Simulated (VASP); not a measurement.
## AlIr: equation of state with PBEsol

AlIr:

```
CELL_PARAMETERS angstrom
2.99093 0.00000 0.00000
0.00000 2.99093 0.00000
0.00000 0.00000 2.99093
ATOMIC_POSITIONS crystal
Ir 0.50000 0.50000 0.50000
Al 0.00000 0.00000 0.00000
```

The cell comes from a database or a generator and needn't be the stable form of this composition.

```yaml
Program: VASP 6.6.1
Task: equation of state
Functional: PBEsol
Potentials_or_basis: VASP PAW PBE potentials, release 64 (Ir, Al)
Cutoff: 520 eV
k_mesh: 8 × 8 × 8
Occupations: fermi-dirac, width 0.05 eV
Spin: no spin polarisation
```

The equilibrium volume is 13.38 Å³/atom, the bulk modulus is 247 GPa and the pressure derivative of the bulk modulus is 4.7 (rough: it moves with the points fitted).

Energy against volume, from the lowest point:
| volume (Å³/atom) | energy (meV/atom) |
| --- | --- |
| 12.843 | 17.87 |
| 13.110 | 4.30 |
| 13.378 | 0.00 |
| 13.645 | 3.98 |
| 13.913 | 15.32 |

It used 30 s of CPU time on 1 thread of Intel(R) Xeon(R) Platinum 8488C (Sapphire Rapids) (shared host), which was overloaded at the time.

Caveat: the PAW data sets were made with another functional, which shifts forces and pressure a little. Spin-orbit coupling is left out, which matters for the levels of Ir.
